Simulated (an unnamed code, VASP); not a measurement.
## Cross-check of BeTe between VASP and the unnamed code

Aim: how closely do two programs agree when they are given the same cell, functional and k mesh? The cell is taken from a series of runs on this material, whose earlier steps may have relaxed, scaled, displaced or heated it; both programs get it as it stands.

Program: the unnamed code. Level of theory: plane waves, with VASP 6.6.1 beside it; PBE. Results are calculated unless marked as measured.

### Step 1. The structure

Symmetry: F-43m, No. 216, cubic system. Conventional cell: a = 5.664 Å, b = 5.664 Å, c = 5.664 Å, α = 90.00°, β = 90.00°, γ = 90.00°. Nearest to Be lie 4 Te at 2.45 Å. Nearest to Te lie 4 Be at 2.45 Å. Farther neighbours and most contacts between anions are not listed.

### Step 2. The unnamed code: relaxation of cell and atoms, PBE

The unnamed code runs on its default PAW (the set named soft_2) files.

The relaxed volume is the usual yardstick between codes: in a stiff, nearly cubic crystal its relative difference is about their pressure difference at one cell divided by the bulk modulus.

Contents of input.yaml:

```yaml
crystal:
  lattice:
    - [0.0, 2.8318744347, 2.8318744347]
    - [2.8318744347, 0.0, 2.8318744347]
    - [2.8318744347, 2.8318744347, 0.0]
  atoms:
    - { symbol: Be, position: [0.0, 0.0, 0.0] }
    - { symbol: Te, position: [0.75, 0.75, 0.75] }
kpoints:
  mp_grid: { grid: [8, 8, 8] }
hamiltonian:
  xc: pbe
scf:
  occupations: { method: fixed }
output:
  forces: true
  stress: true
  eigenvalues: true
relax:
  adjacent_minimum: "off"
  f_tol: 0.001
  max_steps: 60
  cell: { stress_tol: 0.01 }
```

Run with:

```console
dft run input.yaml --threads 2 --pin off --max-ram 5120MiB --backend cpu --events-out ev --progress --plain --runs-dir out
```

Numbers of over 12 decimals in the logs are rounded to 6 here.

The program printed:

```text
Engine: dft, aarch64-unknown-linux-gnu
Pseudopotentials: kind: paw
Pseudopotential: Be, paw, valence charge 2, recommended cutoff 420 eV (normal), Be.paw
Pseudopotential: Te, paw, valence charge 16, recommended cutoff 420 eV (normal), Te.paw
Functional definition: PBE
  parameter kappa = 0.804
  parameter beta = 0.066725
  exchange = pbe_x(kappa = kappa, mu = beta*pi^2/3)
  correlation = pbe_c(beta = beta)
Crystal: 2 atoms, lattice volume = 45.421 Å³
Basis set: ecut = 420 eV, 893 PW (Γ), exchange–correlation on 54×54×54 points (8 copies of the dense FFT grid, shifted against one another)
Bands: 13, of which v1, the nominal top of the filled ones, is band 9 counted from 1 (8 counted from 0)
Symmetry: 24 space group operations
Space group: F-43m (ITA 216), of the structure as read, at distance tolerance 3.6e-5 Å
k-points: 29 of 512 (time reversal used)
Non-local potential: Be, projectors of the file, l = 0: 2, l = 1: 2, l = 2: 1
Non-local potential: Te, projectors of the file, l = 0: 2, l = 1: 2, l = 2: 2, l = 3: 2
PAW form: soft (Blöchl's): semilocal exchange-correlation on the pseudo side does not see the compensation charge
PAW one-centre angular grid: Be, 110 points (default); XC on 64 Gauss nodes
PAW one-centre angular grid: Te, 590 points (default); XC on 64 Gauss nodes
Initial density: superposition of atomic densities (neutral atoms: chi_scale 0, normalization atom), corrected by the library's trained network
Initial wavefunctions: pseudopotential atomic-orbital guess
Functional: x = pbe(κ = 0.804, μ = 0.219515), c = pbe(β = 0.066725)
SCF iter   1: F=—  HF=-7073.444869 eV  |F-HF|=—  |Δ(HF+E_count)|=         —  Δρ=5.05e-4  dr2=1.43e-4  ethr=1.77e-3  ⟨swp⟩=5.4  Hψ=2067  notcnv=0  defer=41
preconditioner: auto → none  [insulator: Δε(μ)=2.029 eV  Ē_g=10.214 eV  n_scr=14 (ndim 8)  ℏωp=15.6 eV  f_vac=0.010  ε∞_Penn≈3.3]
SCF iter   2: F=—  HF=-7073.444759 eV  |F-HF|=—  |Δ(HF+E_count)|=   1.09e-4  Δρ=3.31e-4  dr2=7.19e-5  ethr=7.92e-7  ⟨swp⟩=2.3  Hψ=943  notcnv=0  defer=52
SCF iter   3: F=—  HF=-7073.444769 eV  |F-HF|=—  |Δ(HF+E_count)|=   9.73e-6  Δρ=1.82e-4  dr2=1.13e-5  ethr=3.99e-7  ⟨swp⟩=2.3  Hψ=483  notcnv=0  defer=49
SCF iter   4: F=—  HF=-7073.444794 eV  |F-HF|=—  |Δ(HF+E_count)|=   2.49e-5  Δρ=9.15e-5  dr2=7.39e-6  ethr=6.29e-8  ⟨swp⟩=2.0  Hψ=638  notcnv=0  defer=58
SCF iter   5: F=—  HF=-7073.444792 eV  |F-HF|=—  |Δ(HF+E_count)|=   1.86e-6  Δρ=5.24e-5  dr2=2.44e-6  ethr=4.10e-8  ⟨swp⟩=1.0  Hψ=377  notcnv=0  defer=58
SCF iter   6: F=—  HF=-7073.444791 eV  |F-HF|=—  |Δ(HF+E_count)|=   8.36e-7  Δρ=1.91e-5  dr2=3.28e-7  ethr=1.36e-8  ⟨swp⟩=2.0  Hψ=486  notcnv=0  defer=55
SCF iter   7: F=-7073.444791 eV  HF=-7073.444791 eV  |F-HF|=1.97e-8  |Δ(HF+E_count)|=   1.19e-7  Δρ=5.11e-6  dr2=2.28e-8  ethr=5.56e-10  ⟨swp⟩=8.8  Hψ=1849  notcnv=0
SCF 1 converged in 7 iterations: F = -7073.444791 eV  dr2 = 2.28e-8
  greatest PAW one-centre occupation: 0.998 electrons in one spin orbital (limit 2), on the Te atom at site 1 (counted from 0), in its partial waves of l = 2
relax step   1: F+E_penalty+E_count = -7073.44479102 eV  Δ(F+E_penalty+E_count) = +0.000e0 eV  max|allowed force component| = 1.590e-16 eV/Å  Δτ_max = 0.0000 Å  P = +0.005 GPa  Ω = 45.421 Å³  (7 SCF iters, dr2 threshold 1.00e-7 eV, accepted)
Initial density: handed on by an earlier stage of this run
Initial wavefunctions: pseudopotential atomic-orbital guess (no wavefunctions were taken with the density)
iter 1 solved again at ethr=8.59e-7 eV; its pass at ethr=3.10e-3 eV (dr2=1.55e-4 eV) is discarded
SCF iter   1: F=—  HF=-7073.444767 eV  |F-HF|=—  |Δ(HF+E_count)|=         —  Δρ=5.34e-6  dr2=2.45e-8  ethr=8.59e-7  ⟨swp⟩=2.5  Hψ=2964  notcnv=0  defer=50
eigensolver tolerance schedule: the retry pair's looser diagonalisation over-reported the residual by 6306.56 of it (diagonalisation noise at an unbounded share of the residual, at the tolerance the schedule requests for it); recorded, not acted on — ethr = c·dr2/N_el stays at c = 1.0e-1
preconditioner: auto → none  [insulator: Δε(μ)=2.028 eV  Ē_g=10.213 eV  n_scr=14 (ndim 8)  ℏωp=15.6 eV  f_vac=0.011  ε∞_Penn≈3.3]
SCF iter   2: F=—  HF=-7073.444791 eV  |F-HF|=—  |Δ(HF+E_count)|=   2.40e-5  Δρ=1.09e-6  dr2=5.56e-10  ethr=1.36e-10  ⟨swp⟩=3.0  Hψ=712  notcnv=0  defer=44
SCF iter   3: F=—  HF=-7073.444791 eV  |F-HF|=—  |Δ(HF+E_count)|=  6.64e-11  Δρ=4.84e-7  dr2=6.95e-11  ethr=3.09e-12  ⟨swp⟩=2.1  Hψ=483  notcnv=0  defer=44
SCF iter   4: F=—  HF=-7073.444791 eV  |F-HF|=—  |Δ(HF+E_count)|=  1.91e-11  Δρ=4.65e-8  dr2=9.12e-13  ethr=3.86e-13 (applied; sched 1.00e-12)  ⟨swp⟩=2.1  Hψ=463  notcnv=0  defer=44
SCF iter   5: F=-7073.444791 eV  HF=-7073.444791 eV  |F-HF|=9.09e-13  |Δ(HF+E_count)|=    0.00e0  Δρ=8.20e-9  dr2=2.73e-14  ethr=1.00e-12  ⟨swp⟩=8.7  Hψ=1875  notcnv=0
SCF 2 converged in 5 iterations: F = -7073.444791 eV  dr2 = 2.73e-14
relax step   2: F+E_penalty+E_count = -7073.44479103 eV  Δ(F+E_penalty+E_count) = -1.069e-8 eV  max|allowed force component| = 1.584e-16 eV/Å  Δτ_max = 0.0000 Å  P = +0.005 GPa  Ω = 45.421 Å³  stress off target by 4.91e-3 GPa  SCF on the basis re-selected at this cell (its energy is not comparable with the rows above)  (5 SCF iters)
basis re-selected at this cell: Δ(F+E_penalty+E_count) = -1.069e-8 eV, ΔP = -0.000 GPa vs the last step (what re-selecting the basis moved, of the pressure what is left beyond the Pulay correction that the steps carried, after the strain that the cell walked since its last selection, with what the two solves' SCF thresholds leave and, on support functions, any second-order correction that the steps lacked; it is no m [...]
SCF converged after 5 iterations
Free energy (F): -7073.444791 eV
Harris-Foulkes:  -7073.444791 eV  (|F-HF|=9.09e-13)
Internal energy: -7073.444791 eV  (E = F + TS)
E sigma→0 (E₀):  -7073.444791 eV
Fermi energy:    7.184914 eV
--- Per-component energies (eV) ---
  E_band       = -271.217263
  E_kinetic    = 199.405227
  E_local      = -1383.579044  (includes V_loc(G=0)·N_el)
  E_nonlocal   = -305.159612
  E_hartree    = 862.441495
  E_xc         = -143.190116
  E_vxc        = -123.904169  (∫ρ·V_xc dr)
  E_paw        = -4722.753366  (= ΣΔE_a)
  E_vpaw       = -382.862467  (= ΣTr[D̂ρ^β])
  E_aug_tail   = -0.000188  (compensation charges beyond the density's cutoff)
  E_ewald      = -1580.609187
  E_smearing   = -0.000000  (= −TS)
  E_closure    = 0.000000  (closes the sum)
  Σ components = -7073.444791   (vs F -7073.444791, Δ=0.00e0)
--- Forces (eV/Å), atoms counted from 1 ---
  atom   1  Be    -0.00000000     0.00000000     0.00000000
  atom   2  Te    -0.00000000     0.00000000     0.00000000
  max |Σ_I F_I| component: 3.49e-16 eV/Å
--- Stress (GPa, compression-positive) ---
        0.004910       0.000000      -0.000000
        0.000000       0.004910       0.000000
       -0.000000       0.000000       0.004910
  P = ⅓ Tr σ = 0.0049 GPa (0.049 kbar)
--- Band table (eV; the first three rows and the last of 29) ---
  k-point 0: bands = [... 5 lower, -5.0026, 7.1849, 7.1849, 7.1849, 10.8264, 10.8264, 10.8264, 10.8871]
  k-point 1: bands = [... 5 lower, -4.8588, 5.8947, 6.9577, 6.9577, 10.7058, 11.1620, 11.1620, 12.2044]
  k-point 2: bands = [... 5 lower, -4.4632, 3.9287, 6.5313, 6.5313, 10.4726, 11.6875, 11.6875, 14.1381]
  k-point 28: bands = [... 5 lower, -3.1981, 2.6812, 3.5876, 4.0662, 12.4815, 12.7217, 12.7773, 13.3206]
--- Relaxed structure (1 steps of the walk, 1 accepted, 1 SCFs on fresh bases) ---
  F+E_penalty+E_count = -7073.44479103 eV   max|allowed force component| = 1.584e-16 eV/Å   (the final SCF, on the basis selected at the relaxed cell)
  cell:  # Å, volume = 45.4205 Å³
    - [0.0, 2.8318744347, 2.8318744347]
    - [2.8318744347, 0.0, 2.8318744347]
    - [2.8318744347, 2.8318744347, 0.0]
  atoms:
    - { symbol: Be, position: [0.0, 0.0, 0.0] }
    - { symbol: Te, position: [0.75, 0.75, 0.75] }
```

The job ended after 2.2 s (2 threads of Arm Neoverse V2, shared host; peak memory 0.3 GiB).

The column dr2 measures how far the density is from self-consistency, as an energy; F and HF (Harris–Foulkes) agree once it is small.

### Step 3. VASP: relaxation of cell and atoms, PBE

The same cell, functional and mesh now go to VASP, with its own data sets.

Lines of VASP's logs that name or quote its potential files are left out.

Contents of INCAR:

```
SYSTEM = BeTe
  PREC = Accurate
  ENCUT = 600
  EDIFF = 1E-6
  ISMEAR = 0
  SIGMA = 0.01
  LREAL = .False.
  LASPH = .True.
  NELM = 80
  ALGO = Normal
  ISIF = 3
  LWAVE = .False.
  LCHARG = .False.
  GGA = PE
  IBRION = 2
  NSW = 80
  EDIFFG = -0.001
```

Contents of POSCAR:

```
BeTe
1.0
    0.0000000000      2.8318744347      2.8318744347
    2.8318744347      0.0000000000      2.8318744347
    2.8318744347      2.8318744347      0.0000000000
Be Te
1 1
Direct
    0.0000000000      0.0000000000      0.0000000000
    0.7500000000      0.7500000000      0.7500000000
```

Contents of KPOINTS:

```
regular mesh
0
Gamma
  8 8 8
  0 0 0
```

PAW data sets: Be and Te (PBE family, release 64).

Run with:

```console
mpirun -np 1 vasp_std > vasp.out
```

The program printed:

```text
[banner, memory and clock lines left out]
POSCAR found type information on POSCAR BeTe
 POSCAR found :  2 types and       2 ions
 LDA part: xc-table for (Slater+PW92), standard interpolation
 POSCAR, INCAR and KPOINTS ok, starting setup
 FFT: planning ... GRIDC
 FFT: planning ... GRID_SOFT
 FFT: planning ... GRID
 WAVECAR not read
 entering main loop
N       E                     dE             d eps       ncg     rms          rms(c)
DAV:   1     0.212059277986E+02    0.21206E+02   -0.36318E+03   464   0.896E+02
DAV:   2    -0.684345930596E+01   -0.28049E+02   -0.27141E+02   640   0.103E+02
DAV:   3    -0.773565347392E+01   -0.89219E+00   -0.89219E+00   592   0.232E+01
DAV:   4    -0.774509200008E+01   -0.94385E-02   -0.94385E-02   688   0.226E+00
DAV:   5    -0.774511079828E+01   -0.18798E-04   -0.18798E-04   632   0.928E-02    0.402E+00
DAV:   6    -0.765187347683E+01    0.93237E-01   -0.12837E-01   528   0.183E+00    0.242E+00
DAV:   7    -0.762358065694E+01    0.28293E-01   -0.10838E-01   632   0.178E+00    0.451E-01
DAV:   8    -0.762419423870E+01   -0.61358E-03   -0.55264E-03   520   0.526E-01    0.774E-02
DAV:   9    -0.762445247703E+01   -0.25824E-03   -0.34715E-04   624   0.145E-01    0.222E-02
DAV:  10    -0.762448890860E+01   -0.36432E-04   -0.52639E-05   544   0.445E-02    0.181E-02
DAV:  11    -0.762449367150E+01   -0.47629E-05   -0.38860E-06   600   0.144E-02    0.806E-03
DAV:  12    -0.762449572888E+01   -0.20574E-05   -0.44084E-06   504   0.156E-02    0.294E-03
DAV:  13    -0.762449575539E+01   -0.26504E-07   -0.15588E-08   296   0.109E-03
   1 F= -.76244958E+01 E0= -.76244958E+01  d E =-.762450E+01
       N       E                     dE             d eps       ncg     rms          rms(c)
DAV:   1    -0.762470906495E+01   -0.21334E-03   -0.34181E-03   496   0.304E-01    0.644E-02
DAV:   2    -0.762457560226E+01    0.13346E-03   -0.30336E-04   472   0.986E-02    0.317E-02
DAV:   3    -0.762454284161E+01    0.32761E-04   -0.13594E-04   536   0.587E-02    0.154E-02
DAV:   4    -0.762454102925E+01    0.18124E-05   -0.30753E-06   496   0.133E-02    0.123E-02
DAV:   5    -0.762453959002E+01    0.14392E-05   -0.19547E-06   400   0.821E-03    0.196E-03
DAV:   6    -0.762453968163E+01   -0.91606E-07   -0.12854E-07   232   0.271E-03
   2 F= -.76245397E+01 E0= -.76245397E+01  d E =-.439262E-04
       N       E                     dE             d eps       ncg     rms          rms(c)
DAV:   1    -0.762454399704E+01   -0.44070E-05   -0.62750E-05   496   0.412E-02    0.859E-03
DAV:   2    -0.762454164969E+01    0.23473E-05   -0.55349E-06   464   0.133E-02    0.421E-03
DAV:   3    -0.762454134569E+01    0.30400E-06   -0.23206E-06   256   0.791E-03
   3 F= -.76245413E+01 E0= -.76245413E+01  d E =-.455903E-04
[... lines that VASP prints between these steps are left out, but for these:]
 reached required accuracy - stopping structural energy minimisation
```

Hardware: 1 MPI rank of an x86-64 processor (model not recorded), shared host.

Parts of OUTCAR (step 3):

```text
 ion  position               nearest neighbor table
   1  0.000  0.000  0.000-   2 2.45   2 2.45   2 2.45   2 2.45
   2  0.750  0.750  0.750-   1 2.45   1 2.45   1 2.45   1 2.45

----------------------------------------------------------------------------------------

  volume of cell :      45.4205

  direct lattice vectors                    reciprocal lattice vectors
     0.000000000  2.831874435  2.831874435    -0.176561501  0.176561501  0.176561501
     2.831874435  0.000000000  2.831874435     0.176561501 -0.176561501  0.176561501
     2.831874435  2.831874435  0.000000000     0.176561501  0.176561501 -0.176561501

 Following reciprocal coordinates:
            Coordinates               Weight
  0.000000  0.000000  0.000000      1.000000
  0.125000  0.000000  0.000000      8.000000
  0.250000  0.000000  0.000000      8.000000
  0.375000  0.000000  0.000000      8.000000
  0.500000  0.000000  0.000000      4.000000
  0.125000  0.125000  0.000000      6.000000
  0.250000  0.125000  0.000000     24.000000
  0.375000  0.125000  0.000000     24.000000
  0.500000  0.125000  0.000000     24.000000
 -0.375000  0.125000  0.000000     24.000000
 -0.250000  0.125000  0.000000     24.000000
 -0.125000  0.125000  0.000000     12.000000
  0.250000  0.250000  0.000000      6.000000
  0.375000  0.250000  0.000000     24.000000
  0.500000  0.250000  0.000000     24.000000
 -0.375000  0.250000  0.000000     24.000000
 -0.250000  0.250000  0.000000     12.000000
  0.375000  0.375000  0.000000      6.000000
  0.500000  0.375000  0.000000     24.000000
 -0.375000  0.375000  0.000000     12.000000
  0.500000  0.500000  0.000000      3.000000
  0.375000  0.250000  0.125000     24.000000
  0.500000  0.250000  0.125000     48.000000
 -0.375000  0.250000  0.125000     24.000000
 [... further k-points ...]
   k-points           NKPTS =     29   k-points in BZ     NKDIM =     29   number of bands    NBANDS=      8
   number of dos      NEDOS =    301   number of ions     NIONS =      2
[...]
2       1.6285      2.00000
      3       4.2289      2.00000
      4       4.2289      2.00000
      5       8.1522      0.00000
      6       9.3633      0.00000
      7       9.3633      0.00000
      8      11.8124      0.00000

 k-point     4 :       0.3750    0.0000    0.0000
  band No.  band energies     occupation
      1      -6.2513      2.00000
      2       0.0825      2.00000
      3       3.8998      2.00000
      4       3.8998      2.00000
      5       7.9710      0.00000
      6       9.5048      0.00000
      7       9.5048      0.00000
      8      12.7222      0.00000

 k-point     5 :       0.5000    0.0000    0.0000
  band No.  band energies     occupation
      1      -5.9927      2.00000
      2      -0.5360      2.00000
      3       3.7814      2.00000
      4       3.7814      2.00000
      5       7.9065      0.00000
      6       9.4795      0.00000
      7       9.4795      0.00000
      8      12.7064      0.00000

 k-point     6 :       0.1250    0.1250    0.0000
  band No.  band energies     occupation
      1      -7.0976      2.00000
      2       3.7909      2.00000
      3       4.2457      2.00000
      4       4.2457      2.00000
      5       8.1323      0.00000
      6       9.4362      0.00000
      7       9.4362      0.00000
      8       9.5698      0.00000

 [... further k-points ...]

------------------------ aborting loop because EDIFF is reached ----------------------------------------

  FORCE on cell =-STRESS in cart. coord.  units (eV):
  Direction    XX          YY          ZZ          XY          YZ          ZX
  --------------------------------------------------------------------------------------
  augment   -26.09800   -26.09800   -26.09800    -0.00000    -0.00000    -0.00000
  -------------------------------------------------------------------------------------
  Total       -0.0010871     -0.0010871     -0.0010871      0.0000000      0.0000000      0.0000000
  in kB       -0.0382510     -0.0382510     -0.0382510      0.0000000      0.0000000      0.0000000
  external PRESSURE =      -0.0382510 kB  Pullay stress =       0.0000000 kB

 VOLUME and BASIS-vectors are now :
 -----------------------------------------------------------------------------
  energy-cutoff  :      600.00
  volume of cell :       45.53
      direct lattice vectors                 reciprocal lattice vectors
     0.000000000  2.834206064  2.834206064    -0.176416248  0.176416248  0.176416248
     2.834206064  0.000000000  2.834206064     0.176416248 -0.176416248  0.176416248
     2.834206064  2.834206064 -0.000000000     0.176416248  0.176416248 -0.176416248

 POSITION                                       TOTAL-FORCE (eV/Angst)
 -----------------------------------------------------------------------------------
      0.00000      0.00000      0.00000        -0.000000     -0.000000     -0.000000
      4.25131      4.25131      4.25131         0.000000      0.000000      0.000000
 -----------------------------------------------------------------------------------
    total drift:                               -0.000000     -0.000000     -0.000000

  FREE ENERGIE OF THE ION-ELECTRON SYSTEM (eV)
  ---------------------------------------------------
  free  energy   TOTEN  =        -7.6245413457 eV

  energy  without entropy=       -7.6245413457  energy(sigma->0) =       -7.62454135

 reached required accuracy - stopping structural energy minimisation

[... 18 further parts left out ...]
```

CONTCAR:

```
BeTe
   1.00000000000000
     0.0000000000000000    2.8342060636840327    2.8342060636840327
     2.8342060636840327    0.0000000000000000    2.8342060636840327
     2.8342060636840327    2.8342060636840327   -0.0000000000000000
  Be              Te
     1     1
Direct
     0.0000000000000000    0.0000000000000000    0.0000000000000000
     0.7500000000000000    0.7500000000000000    0.7500000000000000
```

### Step 4. Differences

Known differences besides the potentials themselves: fixed occupations in the unnamed code, narrow Gaussian smearing in VASP; the data sets hold 18 valence electrons in the unnamed code (on its default PAW (the set named soft_2) files) and 8 in VASP; the cutoff is 420 eV in the unnamed code and 600 eV in VASP; the unnamed code adds a Pulay correction to the stress that steers its cell, VASP none. Total energies have different zeros and are not compared.

Compared:

```tsv
quantity	unnamed code	VASP	difference
volume (Å³)	45.42	45.53	-0.25 %
edge a after relaxation, in the typed setting (Å)	4.005	4.008	-0.08 %
```

### Step 5. Summary of results

* difference in volume (relaxation of cell and atoms, PBE): -0.25 %

The difference in volume is -0.25 % (relaxation of cell and atoms, PBE), within the 1.2 % picked in this series as the mark of a large difference, as far as the stopping tolerances let one tell. The data sets hold unlike numbers of valence electrons (18 in the unnamed code and 8 in VASP), so part of the differences may come from the potentials. How closely two codes agree says nothing of how well the functional describes the real material.

[Lines on the potential files, build, host, timing and source positions are cut from VASP's logs without a mark.]

[Logs are printed without paths, hosts, clocks, repeated set-up lines and the standing remarks that a program may print on its own settings, such as how far it seeks lower states.]

[Hosts, paths, dates, database ids (printed as entryN), source tags and the programs' standing remarks are cut or masked in the printed files.]

[VASP runs that did not converge can be left out without a line of their own.]
